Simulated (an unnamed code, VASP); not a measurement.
# Cross-check of NiS2 (Vaesite) between VASP and the unnamed code, part 3 of 3

Aim: how closely do two programs agree when they are given the same cell, functional and k mesh? The cell is taken from a series of runs on this material, whose earlier steps may have relaxed, scaled, displaced or heated it; both programs get it as it stands.

VASP 6.6.1 and the unnamed code.

So far: Set-up; the unnamed code: relaxation of cell and atoms, r2SCAN with rVV10; VASP: relaxation of cell and atoms, r2SCAN with rVV10.

In doubt: warnings of the run leave room for a lower electronic state (step 2), so energies may not be the lowest and differences between runs may mislead.

**3. VASP: relaxation of cell and atoms, r2SCAN with rVV10 (continued)**

Level of this step: r2SCAN with rVV10, spin-polarised from a ferromagnetic start; plane waves and PAW (Ni, S) (VASP).

Numbers of over 12 decimals in the logs are rounded to 6 here.

From OUTCAR (step 3):

```text
ion  position               nearest neighbor table
   1  0.000  0.000  0.000-   6 2.40   7 2.40   8 2.40  10 2.40  11 2.40  12 2.40
   2  0.500  0.000  0.500-   5 2.40   7 2.40   8 2.40   9 2.40  11 2.40  12 2.40
   3  0.500  0.500  0.000-   5 2.40   6 2.40   8 2.40   9 2.40  10 2.40  12 2.40
   4  0.000  0.500  0.500-   5 2.40   6 2.40   7 2.40   9 2.40  10 2.40  11 2.40
   5  0.395  0.395  0.395-   9 2.07   3 2.40   4 2.40   2 2.40
   6  0.105  0.605  0.895-  10 2.07   3 2.40   4 2.40   1 2.40
   7  0.895  0.105  0.605-  11 2.07   2 2.40   4 2.40   1 2.40
   8  0.605  0.895  0.105-  12 2.07   2 2.40   3 2.40   1 2.40
   9  0.605  0.605  0.605-   5 2.07   3 2.40   4 2.40   2 2.40
  10  0.895  0.395  0.105-   6 2.07   3 2.40   4 2.40   1 2.40
  11  0.105  0.895  0.395-   7 2.07   2 2.40   4 2.40   1 2.40
  12  0.395  0.105  0.895-   8 2.07   2 2.40   3 2.40   1 2.40

  LATTYP: Found a simple cubic cell.
 ALAT       =     5.6865000000

 Subroutine GETGRP returns: Found 24 space group operations
 (whereof  6 operations were pure point group operations)

The static configuration has the point symmetry S_6 .
 The point group associated with its full space group is T_h .

 Found     11 irreducible k-points:

   k-points           NKPTS =     11   k-points in BZ     NKDIM =     11   number of bands    NBANDS=     67

   dimension x,y,z NGX =    48 NGY =   48 NGZ =   48
   dimension x,y,z NGXF=    96 NGYF=   96 NGZF=   96

   ENCUT  =  660.0 eV  48.51 Ry    6.96 a.u.  11.91 11.91 11.91*2*pi/ulx,y,z

   NELECT =      88.0000    total number of electrons

 k-points in reciprocal lattice and weights: Automatic mesh
   0.00000000  0.00000000  0.00000000       0.008
   0.20000000  0.00000000  0.00000000       0.048
   0.40000000  0.00000000  0.00000000       0.048
   0.20000000  0.20000000  0.00000000       0.096
   0.40000000  0.20000000  0.00000000       0.096
  -0.20000000  0.40000000  0.00000000       0.096
   0.40000000  0.40000000  0.00000000       0.096
   0.20000000  0.20000000  0.20000000       0.064
   0.40000000  0.20000000  0.20000000       0.192
   0.40000000  0.40000000  0.20000000       0.192
   0.40000000  0.40000000  0.40000000       0.064

 average (electrostatic) potential at core
       1 -89.9530       2 -89.9530       3 -89.9530       4 -89.9530       5 -87.9666
       6 -87.9666       7 -87.9666       8 -87.9666       9 -87.9666      10 -87.9666
      11 -87.9666      12 -87.9666

 E-fermi :   7.9129

 spin component 1
 k-point     1 :       0.0000    0.0000    0.0000
  band No.  band energies     occupation
    ...
     42       5.3922      1.00000
     43       5.3922      1.00000
     44       7.6788      0.99081
     45       7.6788      0.99081
     46       7.6788      0.99081
     47       8.3733      0.00010
     48       8.3733      0.00010
     49       8.8197      0.00000
     50      10.6493      0.00000
     51      10.6493      0.00000
    ...

 k-point     2 :       0.2000    0.0000    0.0000
  band No.  band energies     occupation
    ...
     43       5.4788      1.00000
     44       7.4221      0.99995
     45       7.5064      0.99971
     46       7.6187      0.99722
     47       7.7231      0.97802
     48       8.3014      0.00042
     49       9.1931      0.00000
     50      10.2839      0.00000
     51      10.4399      0.00000
     52      10.5112      0.00000
    ...

 k-point     3 :       0.4000    0.0000    0.0000
  band No.  band energies     occupation
    ...
     43       6.0391      1.00000
     44       6.2007      1.00000
     45       6.9251      1.00000
     46       6.9299      1.00000
     47       7.8731      0.68902
     48       8.0977      0.02421
     49       9.6154      0.00000
     50       9.9581      0.00000
     51       9.9719      0.00000
     52      10.1656      0.00000
    ...

 k-point     4 :       0.2000    0.2000    0.0000
  band No.  band energies     occupation
    ...
     44       7.2900      1.00000
     45       7.3213      0.99999
     46       7.4430      0.99992
     47       7.5453      0.99936
     48       7.8874      0.62483
     49       9.3683      0.00000
     50      10.0482      0.00000
     51      10.2227      0.00000
     52      10.5351      0.00000
     53      12.6705      0.00000
    ...

 k-point     5 :       0.4000    0.2000    0.0000
  band No.  band energies     occupation
    ...
     44       6.1538      1.00000
     45       6.7746      1.00000
     46       6.8805      1.00000
     47       7.6128      0.99753
     48       7.7010      0.98576
     49       9.6295      0.00000
     50       9.8370      0.00000
     51       9.9350      0.00000
     52      10.1340      0.00000
     53      12.6949      0.00000
    ...

 k-point     6 :      -0.2000    0.4000    0.0000
  band No.  band energies     occupation
    ...
     44       6.1573      1.00000
     45       6.7942      1.00000
     46       6.9594      1.00000
     47       7.4014      0.99996
     48       7.6268      0.99674
     49       9.6725      0.00000
     50       9.8868      0.00000
     51      10.0114      0.00000
     52      10.2991      0.00000
     53      12.7973      0.00000
    ...

  Total        0.0162760      0.0162760      0.0162760      0.0000000     -0.0000000     -0.0000000
  in kB        0.1430243      0.1430243      0.1430243      0.0000000     -0.0000000     -0.0000000
  external PRESSURE =       0.1430243 kB  Pullay stress =       0.0000000 kB

  energy-cutoff  :      660.00
  volume of cell :      182.33
      direct lattice vectors                 reciprocal lattice vectors
     5.670426336  0.000000000 -0.000000000     0.176353583 -0.000000000  0.000000000
     0.000000000  5.670426336 -0.000000000    -0.000000000  0.176353583 -0.000000000
    -0.000000000  0.000000000  5.670426336     0.000000000  0.000000000  0.176353583

 POSITION                                       TOTAL-FORCE (eV/Angst)
 -----------------------------------------------------------------------------------
      5.67043      0.00000     -0.00000         0.000000      0.000000     -0.000000
      2.83521      0.00000      2.83521        -0.000000      0.000000     -0.000000
      2.83521      2.83521     -0.00000         0.000000      0.000000     -0.000000
      5.67043      2.83521      2.83521        -0.000000      0.000000     -0.000000
      2.23775      2.23775      2.23775         0.002440      0.002440      0.002440
      0.59746      3.43267      5.07297        -0.002440     -0.002440      0.002440
      5.07297      0.59746      3.43267         0.002440     -0.002440     -0.002440
      3.43267      5.07297      0.59746        -0.002440      0.002440     -0.002440
      3.43267      3.43267      3.43267        -0.002440     -0.002440     -0.002440
      5.07297      2.23775      0.59746         0.002440      0.002440     -0.002440
      0.59746      5.07297      2.23775        -0.002440      0.002440      0.002440
      2.23775      0.59746      5.07297         0.002440     -0.002440      0.002440
 -----------------------------------------------------------------------------------
    total drift:                               -0.000000     -0.000000      0.000000

  FREE ENERGIE OF THE ION-ELECTRON SYSTEM (eV)
  ---------------------------------------------------
  free  energy   TOTEN  =      -114.9002558999 eV

  energy  without entropy=     -114.8713391649  energy(sigma->0) =     -114.88579753

 reached required accuracy - stopping structural energy minimisation

 total charge
# of ion       s       p       d       tot
------------------------------------------
    1        0.398   0.481   8.224   9.102
    2        0.398   0.481   8.224   9.102
    3        0.398   0.481   8.224   9.102
    4        0.398   0.481   8.224   9.102
    5        1.336   2.348   0.000   3.684
    6        1.336   2.348   0.000   3.684
    7        1.336   2.348   0.000   3.684
    8        1.336   2.348   0.000   3.684
    9        1.336   2.348   0.000   3.684
   10        1.336   2.348   0.000   3.684
   11        1.336   2.348   0.000   3.684
   12        1.336   2.348   0.000   3.684
--------------------------------------------------
tot         12.276  20.710  32.896  65.882

 magnetization (x)
# of ion       s       p       d       tot
------------------------------------------
    1        0.000  -0.002   1.350   1.349
    2        0.000  -0.002   1.350   1.349
    3        0.000  -0.002   1.350   1.349
    4        0.000  -0.002   1.350   1.349
    5        0.028   0.173   0.000   0.202
    6        0.028   0.173   0.000   0.202
    7        0.028   0.173   0.000   0.202
    8        0.028   0.173   0.000   0.202
    9        0.028   0.173   0.000   0.202
   10        0.028   0.173   0.000   0.202
   11        0.028   0.173   0.000   0.202
   12        0.028   0.173   0.000   0.202
--------------------------------------------------
tot          0.227   1.381   5.402   7.010

[... 6 further parts left out ...]
```

The magnetic state follows from one typed start and may not be the lowest. The run keeps the 24 symmetry operations of its start, so it cannot find a distortion of lower symmetry.

**4. Side by side**

Known differences besides the potentials themselves: VASP starts from the moments at which the unnamed code ended; VASP keeps PBE cores, the unnamed code makes them for the functional; the data sets hold 120 valence electrons in the unnamed code (on its PAW soft_1 files) and 88 in VASP; the cutoff is 500 eV in the unnamed code and 660 eV in VASP; the unnamed code adds a Pulay correction to the stress that steers its cell, VASP none; site moments are counted in spheres of each program's own size. Total energies have different zeros and are not compared.

Compared:

```
                                         quantity  unnamed   VASP  difference
                                      volume (Å³)  182.99  182.33     +0.36 %
edge a after relaxation, in the typed setting (Å)   5.677   5.670     +0.12 %
                                total moment (μB)    7.75    7.67       +0.09
                               moment on Ni1 (μB)    1.40    1.35       +0.05
                               moment on Ni2 (μB)    1.40    1.35       +0.05
                               moment on Ni3 (μB)    1.40    1.35       +0.05
                               moment on Ni4 (μB)    1.40    1.35       +0.05
                                moment on S5 (μB)    0.17    0.20       -0.03
                                moment on S6 (μB)    0.17    0.20       -0.03
                                moment on S7 (μB)    0.17    0.20       -0.03
                                moment on S8 (μB)    0.17    0.20       -0.03
```

**5. What came out**

```json
{
 "difference in volume (relaxation of cell and atoms, r2SCAN with rVV10)": "0.36 %"
}
```

The difference in volume is 0.36 % (relaxation of cell and atoms, r2SCAN with rVV10), within the 1.2 % picked in this series as the mark of a large difference, as far as the stopping tolerances let one tell. The data sets hold unlike numbers of valence electrons (120 in the unnamed code and 88 in VASP), so part of the differences may come from the potentials. How closely two codes agree says nothing of how well the functional describes the real material.

Run times and hardware (cell relaxation, r2SCAN+rVV10, spin-polarised, NiS2, 12 atoms, k-mesh 5×5×5), on shared hosts:

| program | cutoff | hardware | wall time |
| --- | --- | --- | --- |
| VASP | 660 eV | 2 MPI ranks of AMD EPYC 7R43 (Zen 3) | not given |
| unnamed code | 500 eV | 4 threads of Arm Neoverse V1 | 90 s |

[Lines on the potential files, build, host, timing and source positions are cut from VASP's logs without a mark.]

[Logs are printed without paths, hosts, clocks, repeated set-up lines and the standing remarks that a program may print on its own settings, such as how far it seeks lower states.]

[Hosts, paths, dates, database ids (printed as entryN), source tags and the programs' standing remarks are cut or masked in the printed files.]

[VASP runs that did not converge can be left out without a line of their own.]
